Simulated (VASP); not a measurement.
Write the native input for VASP 6.6.1 that does the following.

| Property | Result |
| --- | --- |
| Task | relaxation of shape and atoms at fixed volume |
| Functional | PBEsol |
| Potentials or basis | VASP PAW PBE potentials, release 64 (Yb, B) |
| Cutoff | 600 eV |
| k mesh | 15 × 15 × 12 |
| Occupations | gaussian, width 0.1 eV |
| Spin | no spin polarisation |
| Dipole correction | no |
| Further INCAR settings | ALGO = Normal; EDIFF = 1e-06; IBRION = 2; EDIFFG = -0.01; NSW = 50; ISIF = 4 |

The structure of YbB2 (pbesol) lies in POSCAR:

```
YbB2
1.0
    3.1055727709      0.0000000000      0.0000000000
   -1.5527863855      2.6895049129      0.0000000000
    0.0000000000      0.0000000000      3.6620442894
Yb B
1 2
Direct
    0.0000000000      0.0000000000      0.0000000000
    0.3333333333      0.6666666667      0.5000000000
    0.6666666667      0.3333333333      0.5000000000
```

This cell differs from its parent crystal: volume scaled by 0.91.

These files were run (other wordings do the same):

INCAR

```
SYSTEM = YbB2
PREC = Accurate
ENCUT = 600
EDIFF = 1E-6
ISMEAR = 0
SIGMA = 0.1
LREAL = .False.
LASPH = .True.
NELM = 80
ALGO = Normal
ISIF = 4
LWAVE = .False.
LCHARG = .False.
GGA = PS
IBRION = 2
NSW = 50
EDIFFG = -0.01
```

KPOINTS

```
regular mesh
0
Gamma
  15 15 12
  0 0 0
```

Potentials or basis: VASP PAW PBE potentials, release 64 (Yb, B).

The run is started by

```console
$ cat potpaw_PBE.64/Yb/POTCAR potpaw_PBE.64/B/POTCAR > POTCAR
$ mpirun -np 1 vasp_std > vasp.out
```

It gave:

```yaml
Pressure_after_relaxing: 19.8 GPa
Band_gap_on_the_k_mesh: zero (band 15 reaches 5.77 eV, above the bottom of band 16 at 4.25 eV)
```

Caveat: the relaxation stopped at its first step, so nothing moved; the PAW data sets were made with another functional, which shifts forces and pressure a little; spin-orbit coupling is left out, which moves the levels of the heavy elements; without U or exact exchange the f levels are misplaced, which can shift volumes.

Run time: 5.2 min on 1 thread of Intel(R) Xeon(R) Platinum 8488C (Sapphire Rapids), on a shared host, peak memory 0.32 GiB.
